# 2H-MoS₂: layer spacing and two Raman modes

In 2H-MoS$_2$ each molybdenum atom sits in a trigonal prism of six sulfur atoms. Strong bonds hold each S–Mo–S sheet together, but mainly dispersion forces hold sheet to sheet, so the layer spacing is the hard quantity for a density functional.

The measurements come from "MoS2 with Controlled Thickness for Electrocatalytic Hydrogen Evolution" (2021, doi:10.1186/s11671-021-03596-x).

| quantity, as the paper describes it | measured | unit | conditions | method | source |
| --- | --- | --- | --- | --- | --- |
| Raman mode: E2g^1 (in-plane) | 382 | cm⁻¹ | – | Raman spectroscopy, 532 nm excitation; ALD film on glassy carbon | this paper |
| Raman mode: A1g (out-of-plane S vibration) | 404 | cm⁻¹ | – | Raman spectroscopy, 532 nm excitation; ALD film on glassy carbon | this paper |
| interlayer distance: (002) lattice plane spacing | 6.4 (printed as 0.64 nm) | Å | – | HR-TEM; 200-cycle ALD film, 14.9 nm thick, exfoliated from glassy carbon | this paper |

The spacing is a local fringe reading on a film with some defects, and the paper assigns it to ordinary (002) planes. Its own X-ray peak at 14.4° gives about 6.15 Å if Cu Kα was used, which is also the bulk value as recalled. Electron diffraction of the same film implies $a$ ≈ 3.0 Å from one ring and 3.2 Å from the other, so reading errors of several per cent are plausible.

The Raman pair is not tied to one thickness, and no error, calibration or temperature is given for it, so agreement closer than about 1 cm$^{-1}$ means little. The paper takes the peak separation as a sign of thickness: 22.3 cm$^{-1}$ at 50 cycles (about two layers) and 24.1 at 100. The quoted pair, 22 apart, resembles the thinnest film.

VASP 6.6.1 treated the infinite crystal with static nuclei and no spin–orbit coupling, which should matter little here. PBE lacks dispersion and should let the layers drift apart; LDA and PBEsol may bind them, but not through true dispersion. r2SCAN catches the medium-range part, D3(BJ) adds a pairwise correction, and the two vdW functionals use nonlocal correlation. Relaxations took from minutes to about two hours of CPU time.

| quantity | level | computed | measured | computed − measured | CPU time in min (processor) |
| --- | --- | --- | --- | --- | --- |
| E2g¹ in-plane Raman mode (cm⁻¹) | PBE+D3(BJ) | 380.0 | 382 | −2.0 (−0.5 %) | 84 (Xeon 8259CL) |
|  | r2SCAN | 381.8 |  | −0.2 (−0.1 %) | 180 (Xeon 6975P) |
| A1g out-of-plane Raman mode (cm⁻¹) | PBE+D3(BJ) | 410.3 | 404 | +6.3 (+1.6 %) | 84 (Xeon 8259CL) |
|  | r2SCAN | 410.6 |  | +6.6 (+1.6 %) | 180 (Xeon 6975P) |
| (002) plane spacing (Å) | PBE, coarse k mesh, 300 eV | 6.631 | 6.4 | +0.231 (+3.6 %) | – |
|  | LDA | 6.036 |  | −0.364 (−5.7 %) | – |
|  | PBE | 7.166 |  | +0.766 (+12.0 %) | – |
|  | PBE+D3(BJ) | 6.044 |  | −0.356 (−5.6 %) | – |
|  | PBEsol | 6.274 |  | −0.126 (−2.0 %) | – |
|  | r2SCAN | 6.482 |  | +0.082 (+1.3 %) | – |
|  | rev-vdW-DF2 | 6.171 |  | −0.229 (−3.6 %) | – |
|  | optB86b-vdW | 6.187 |  | −0.213 (−3.3 %) | – |

Against 6.4 Å r2SCAN is nearest. Against 6.15 Å the two vdW functionals are, within 0.04 Å; both are already slightly long, and thermal expansion, which the static cells leave out, would lengthen them a little more. r2SCAN is then 0.33 Å too long. In the plane the order depends on the reference: the paper's (100) X-ray peak at 32.87°, read with the same radiation, gives $a$ ≈ 3.14 Å, nearest to PBEsol (3.141 Å) and PBE+D3(BJ) (3.149 Å), while the vdW functionals give 3.17 Å and r2SCAN 3.185 Å. That is a single peak of a thin film, however, and the deposited bulk cell from which the relaxations start has $a$ = 3.169 Å, which the vdW functionals match best; r2SCAN is too wide against either value. PBE fails against both layer spacings. Its coarse run looks better by accident: a lower cutoff, a sparser mesh and another Mo dataset, perhaps with incomplete relaxation along so weakly bound an axis, shift the spacing by 0.535 Å.

For the phonons, step 1 relaxes the cell (`ISIF = 3`) and step 2 displaces the atoms (`IBRION = 6`). A$_{1g}$ is line 3 of the frequencies, E$_{2g}^1$ lines 7 and 8.

Input file:

```
=== INCAR.step1 ===
SYSTEM = MoS2
  PREC = Accurate
  ENCUT = 600
  EDIFF = 1E-8
  ISMEAR = 0
  SIGMA = 0.03
  LREAL = .False.
  LASPH = .True.
  NELM = 80
  ALGO = Fast
  ISIF = 3
  LWAVE = .False.
  LCHARG = .False.
  GGA = PE
  IVDW = 12
  KPAR = 2
  IBRION = 2
  NSW = 40
  EDIFFG = -0.002
=== INCAR.step2 ===
SYSTEM = MoS2
  PREC = Accurate
  ENCUT = 600
  EDIFF = 1E-8
  ISMEAR = 0
  SIGMA = 0.03
  LREAL = .False.
  LASPH = .True.
  NELM = 80
  ALGO = Fast
  ISIF = 2
  LWAVE = .False.
  LCHARG = .False.
  GGA = PE
  IVDW = 12
  KPAR = 2
  IBRION = 6
  NFREE = 2
  POTIM = 0.015
  NSW = 1
=== KPOINTS ===
regular mesh
0
Gamma
  12 12 3
  0 0 0
=== POSCAR at the start ===
MoS2
1.0
    3.1487811847      0.0000000000      0.0000000000
   -1.5743905923      2.7269244969      0.0000000000
    0.0000000000      0.0000000000     12.0885171618
  Mo              S
     2     4
Direct
     0.3333333332999970    0.6666666667000030    0.2500000000000000
     0.6666666667000030    0.3333333332999970    0.7500000000000000
     0.3333333332999970    0.6666666667000030    0.6205253139512692
     0.6666666667000030    0.3333333332999970    0.1205253139512692
     0.3333333332999970    0.6666666667000030    0.8794746860487308
     0.6666666667000030    0.3333333332999970    0.3794746860487308
=== PAW datasets ===
Mo_sv S (PBE set)
[the cell comes from an earlier relaxation]
```

Run as:

```
cp INCAR.step1 INCAR
mpirun -np 2 vasp_std > vasp.out
cp CONTCAR POSCAR
cp INCAR.step2 INCAR
mpirun -np 2 vasp_std > vasp.out
```

Printed output ([...] marks what is left out):

```
--- OSZICAR ---
[last line of the first step]
   8 F= -.46171816E+02 E0= -.46171816E+02  d E =-.966001E-06
--- OUTCAR ---
 The point group associated with its full space group is D_6h.
 Subroutine INISYM returns: Found 24 space group operations
 Found     38 irreducible k-points:
[...]
   1 f  =   14.065987 THz    88.379203 2PiTHz  469.190826 cm-1    58.172222 meV
   2 f  =   13.900302 THz    87.338172 2PiTHz  463.664157 cm-1    57.487003 meV
   3 f  =   12.301138 THz    77.290330 2PiTHz  410.321797 cm-1    50.873396 meV
   4 f  =   12.032476 THz    75.602275 2PiTHz  401.360188 cm-1    49.762299 meV
   5 f  =   11.401913 THz    71.640333 2PiTHz  380.326885 cm-1    47.154503 meV
   6 f  =   11.401913 THz    71.640333 2PiTHz  380.326885 cm-1    47.154503 meV
   7 f  =   11.393495 THz    71.587440 2PiTHz  380.046082 cm-1    47.119688 meV
   8 f  =   11.393495 THz    71.587440 2PiTHz  380.046082 cm-1    47.119688 meV
   9 f  =    8.527550 THz    53.580176 2PiTHz  284.448444 cm-1    35.267096 meV
  10 f  =    8.527550 THz    53.580176 2PiTHz  284.448444 cm-1    35.267096 meV
  11 f  =    8.432405 THz    52.982360 2PiTHz  281.274739 cm-1    34.873607 meV
  12 f  =    8.432405 THz    52.982360 2PiTHz  281.274739 cm-1    34.873607 meV
  13 f  =    1.877929 THz    11.799377 2PiTHz   62.640975 cm-1     7.766488 meV
  14 f  =    1.076704 THz     6.765131 2PiTHz   35.914979 cm-1     4.452888 meV
  15 f  =    1.076704 THz     6.765131 2PiTHz   35.914979 cm-1     4.452888 meV
  16 f/i=    0.000375 THz     0.002354 2PiTHz    0.012500 cm-1     0.001550 meV
  17 f/i=    0.000375 THz     0.002354 2PiTHz    0.012500 cm-1     0.001550 meV
  18 f/i=    0.000494 THz     0.003107 2PiTHz    0.016495 cm-1     0.002045 meV
```

It took 46 min of wall time (84 min of CPU time) on 2 MPI ranks of Intel Xeon Platinum 8259CL at 2.50GHz (Skylake/Cascade Lake), shared host; peak memory 1.2 GiB.

The r2SCAN run starts from its own relaxed cell; E$_{2g}^1$ is now lines 5 and 6.

The input, as changes against the previous one (- removed, + added):

```diff
-INCAR.step1: ALGO = Fast
+INCAR.step1: ALGO = Normal
-INCAR.step1: GGA = PE
-INCAR.step1: IVDW = 12
+INCAR.step1: LMIXTAU = T
+INCAR.step1: METAGGA = R2SCAN
-INCAR.step2: ALGO = Fast
+INCAR.step2: ALGO = Normal
-INCAR.step2: GGA = PE
-INCAR.step2: IVDW = 12
+INCAR.step2: LMIXTAU = T
+INCAR.step2: METAGGA = R2SCAN
-POSCAR: 3.14878 0.00000 0.00000
-POSCAR: -1.57439 2.72692 0.00000
-POSCAR: 0.00000 0.00000 12.08852
+POSCAR: 3.18532 0.00000 0.00000
+POSCAR: -1.59266 2.75857 0.00000
+POSCAR: 0.00000 0.00000 12.96427
-POSCAR: 0.33333 0.66667 0.62053
-POSCAR: 0.66667 0.33333 0.12053
-POSCAR: 0.33333 0.66667 0.87947
-POSCAR: 0.66667 0.33333 0.37947
+POSCAR: 0.33333 0.66667 0.63025
+POSCAR: 0.66667 0.33333 0.13025
+POSCAR: 0.33333 0.66667 0.86975
+POSCAR: 0.66667 0.33333 0.36975
```

Launched with:

```
cp INCAR.step1 INCAR
mpirun -np 2 vasp_std > vasp.out
cp CONTCAR POSCAR
cp INCAR.step2 INCAR
mpirun -np 2 vasp_std > vasp.out
```

Printed output ([...] marks what is left out):

```
--- OSZICAR ---
[last line of the first step]
   1 F= -.90083331E+02 E0= -.90083331E+02  d E =-.900833E+02
--- OUTCAR ---
 The point group associated with its full space group is D_6h.
 Subroutine INISYM returns: Found 24 space group operations
 Found     38 irreducible k-points:
[...]
   1 f  =   14.086029 THz    88.505133 2PiTHz  469.859367 cm-1    58.255111 meV
   2 f  =   14.032873 THz    88.171140 2PiTHz  468.086251 cm-1    58.035272 meV
   3 f  =   12.309793 THz    77.344713 2PiTHz  410.610509 cm-1    50.909192 meV
   4 f  =   12.245749 THz    76.942312 2PiTHz  408.474229 cm-1    50.644327 meV
   5 f  =   11.445411 THz    71.913638 2PiTHz  381.777817 cm-1    47.334395 meV
   6 f  =   11.445411 THz    71.913638 2PiTHz  381.777817 cm-1    47.334395 meV
   7 f  =   11.443230 THz    71.899937 2PiTHz  381.705079 cm-1    47.325377 meV
   8 f  =   11.443230 THz    71.899937 2PiTHz  381.705079 cm-1    47.325377 meV
   9 f  =    8.512706 THz    53.486912 2PiTHz  283.953321 cm-1    35.205709 meV
  10 f  =    8.512706 THz    53.486912 2PiTHz  283.953321 cm-1    35.205709 meV
  11 f  =    8.478921 THz    53.274634 2PiTHz  282.826374 cm-1    35.065985 meV
  12 f  =    8.478921 THz    53.274634 2PiTHz  282.826374 cm-1    35.065985 meV
  13 f  =    1.043807 THz     6.558431 2PiTHz   34.817644 cm-1     4.316836 meV
  14 f  =    0.645902 THz     4.058320 2PiTHz   21.544962 cm-1     2.671234 meV
  15 f  =    0.645902 THz     4.058320 2PiTHz   21.544962 cm-1     2.671234 meV
  16 f/i=    0.000053 THz     0.000331 2PiTHz    0.001757 cm-1     0.000218 meV
  17 f/i=    0.000053 THz     0.000331 2PiTHz    0.001757 cm-1     0.000218 meV
  18 f/i=    0.000332 THz     0.002084 2PiTHz    0.011063 cm-1     0.001372 meV
```

Time: 1.5 h of wall time (3.1 h of CPU time) on 2 MPI ranks of Intel Xeon 6975P-C (Granite Rapids), shared host; peak memory 1.3 GiB.

Recalled bulk values are 383 and 408 cm$^{-1}$, so a thin film could account for part of the A$_{1g}$ miss, though the film behind the quoted pair is not identified. Anharmonic lowering, probably a few cm$^{-1}$, is left out; it would also help A$_{1g}$ but push E$_{2g}^1$ further below experiment. The r2SCAN hit on E$_{2g}^1$ is therefore probably partly luck: its cell is slightly too wide in the plane, which softens the mode and stands in for part of the missing lowering.

Lines 14 and 15, where whole layers slide, test the binding between sheets: 35.9 cm$^{-1}$ with PBE+D3(BJ) and 21.5 with r2SCAN, against a recalled 32; phonon runs with LDA and rev-vdW-DF2, not tabled, give 35.0 and 31.9. r2SCAN binds the layers too weakly, which undermines its match to 6.4 Å.

The last input is the first relaxation with optB86b-vdW, set by `GGA = MK` with its two parameters, `AGGAC = 0.0` and `LUSE_VDW`. It stops at $c$ = 12.35 Å with 0.64 kbar left; a further relaxation gave the tabled spacing.

Input file:

```
=== INCAR ===
PREC = Accurate
ENCUT = 600
EDIFF = 1E-6
ISMEAR = 0
SIGMA = 0.03
LREAL = F
LASPH = T
NELM = 80
ALGO = Normal
ISIF = 3
LWAVE = F
LCHARG = F
GGA = MK
LUSE_VDW = T
AGGAC = 0.0
PARAM1 = 0.1234
PARAM2 = 1.0
IBRION = 2
NSW = 90
EDIFFG = -0.01
KPAR = 2
=== KPOINTS ===
Automatic mesh
0
Gamma
  12 12 3
=== POSCAR ===
MoS2
1.0
    3.1690000000      0.0000000000      0.0000000000
   -1.5845000000      2.7444345046      0.0000000000
    0.0000000000      0.0000000000     12.3240000000
Mo S
2 4
Direct
    0.3333333333      0.6666666667      0.2500000000
    0.6666666667      0.3333333333      0.7500000000
    0.3333333333      0.6666666667      0.6230000000
    0.6666666667      0.3333333333      0.1230000000
    0.3333333333      0.6666666667      0.8770000000
    0.6666666667      0.3333333333      0.3770000000
=== PAW datasets ===
Mo_sv S (PBE set)
```

Run as:

```
mpirun -np 2 vasp_std > vasp.out
```

Printed output ([...] marks what is left out):

```
--- OSZICAR ---
   1 F= -.32549863E+02 E0= -.32549863E+02  d E =-.325499E+02
   2 F= -.32549733E+02 E0= -.32549733E+02  d E =0.130290E-03
   3 F= -.32550241E+02 E0= -.32550241E+02  d E =-.378411E-03
   4 F= -.32550334E+02 E0= -.32550334E+02  d E =-.926744E-04
--- OUTCAR ---
 The point group associated with its full space group is D_6h.
 Subroutine INISYM returns: Found 24 space group operations
 Found     38 irreducible k-points:
[...]
  in kB        0.7277986      0.7277986      0.4691981      0.0000000     -0.0000000      0.0000000
  external PRESSURE =       0.6415984 kB  Pullay stress =       0.0000000 kB
[...]
 VOLUME and BASIS-vectors are now :
  energy-cutoff  :      600.00
  volume of cell :      107.19
      direct lattice vectors                 reciprocal lattice vectors
     3.165801914 -0.000000000 -0.000000000     0.315875733  0.182370939 -0.000000000
    -1.582900957  2.741664881 -0.000000000     0.000000000  0.364741879 -0.000000000
     0.000000000  0.000000000 12.349197039     0.000000000  0.000000000  0.080976925
[...]
 POSITION                                       TOTAL-FORCE (eV/Angst)
     -0.00000      1.82778      3.08730         0.000000     -0.000000      0.000000
      1.58290      0.91389      9.26190        -0.000000      0.000000      0.000000
     -0.00000      1.82778      7.69267         0.000000      0.000000      0.008143
      1.58290      0.91389      1.51807         0.000000      0.000000      0.008143
     -0.00000      1.82778     10.83112        -0.000000     -0.000000     -0.008143
      1.58290      0.91389      4.65652        -0.000000     -0.000000     -0.008143
[...]
  FREE ENERGIE OF THE ION-ELECTRON SYSTEM (eV)
  free  energy   TOTEN  =       -32.5503340625 eV
  energy  without entropy=      -32.5503340625  energy(sigma->0) =      -32.55033406
[...]
 reached required accuracy - stopping structural energy minimisation
[...]
```

It took 7.7 min of wall time (15 min of CPU time) on 2 MPI ranks of Intel Xeon Platinum 8488C (Sapphire Rapids), shared host; peak memory 0.71 GiB.

Phonons with PBE did not finish in time. The LDA run puts E$_{2g}^1$ at 388 and A$_{1g}$ at 413 cm$^{-1}$, 6 and 9 above the film; rev-vdW-DF2 puts them at 374 and 402, 8 and 2 below it. Of the four levels rev-vdW-DF2 is thus the nearest to the film's A$_{1g}$ and the farthest from its E$_{2g}^1$. Against the recalled bulk pair it is low on both, by 9 and 6, and the missing anharmonic lowering would widen these misses. An r2SCAN+rVV10 relaxation timed out at 108.46 Å$^3$, from 107.18 at its start; completing it would show whether added dispersion cures the r2SCAN spacing. The meta-GGA and vdW levels have no linear-response run, hence no LO modes, but the two Raman modes here carry no dipole and need none.

The two tabled phonon levels reproduce the Raman modes within 2 %, with A$_{1g}$ too high in each. That excess is not common to all levels: LDA is about 2 % high on both modes, but rev-vdW-DF2 is about 2 % low on E$_{2g}^1$ and slightly low on A$_{1g}$. The 6.4 Å spacing cannot rank the functionals, because it is a two-digit local reading that disagrees with the paper's own X-ray angle if Cu Kα was used. r2SCAN, the nearest to it, also puts the sliding mode well below the recalled bulk value.
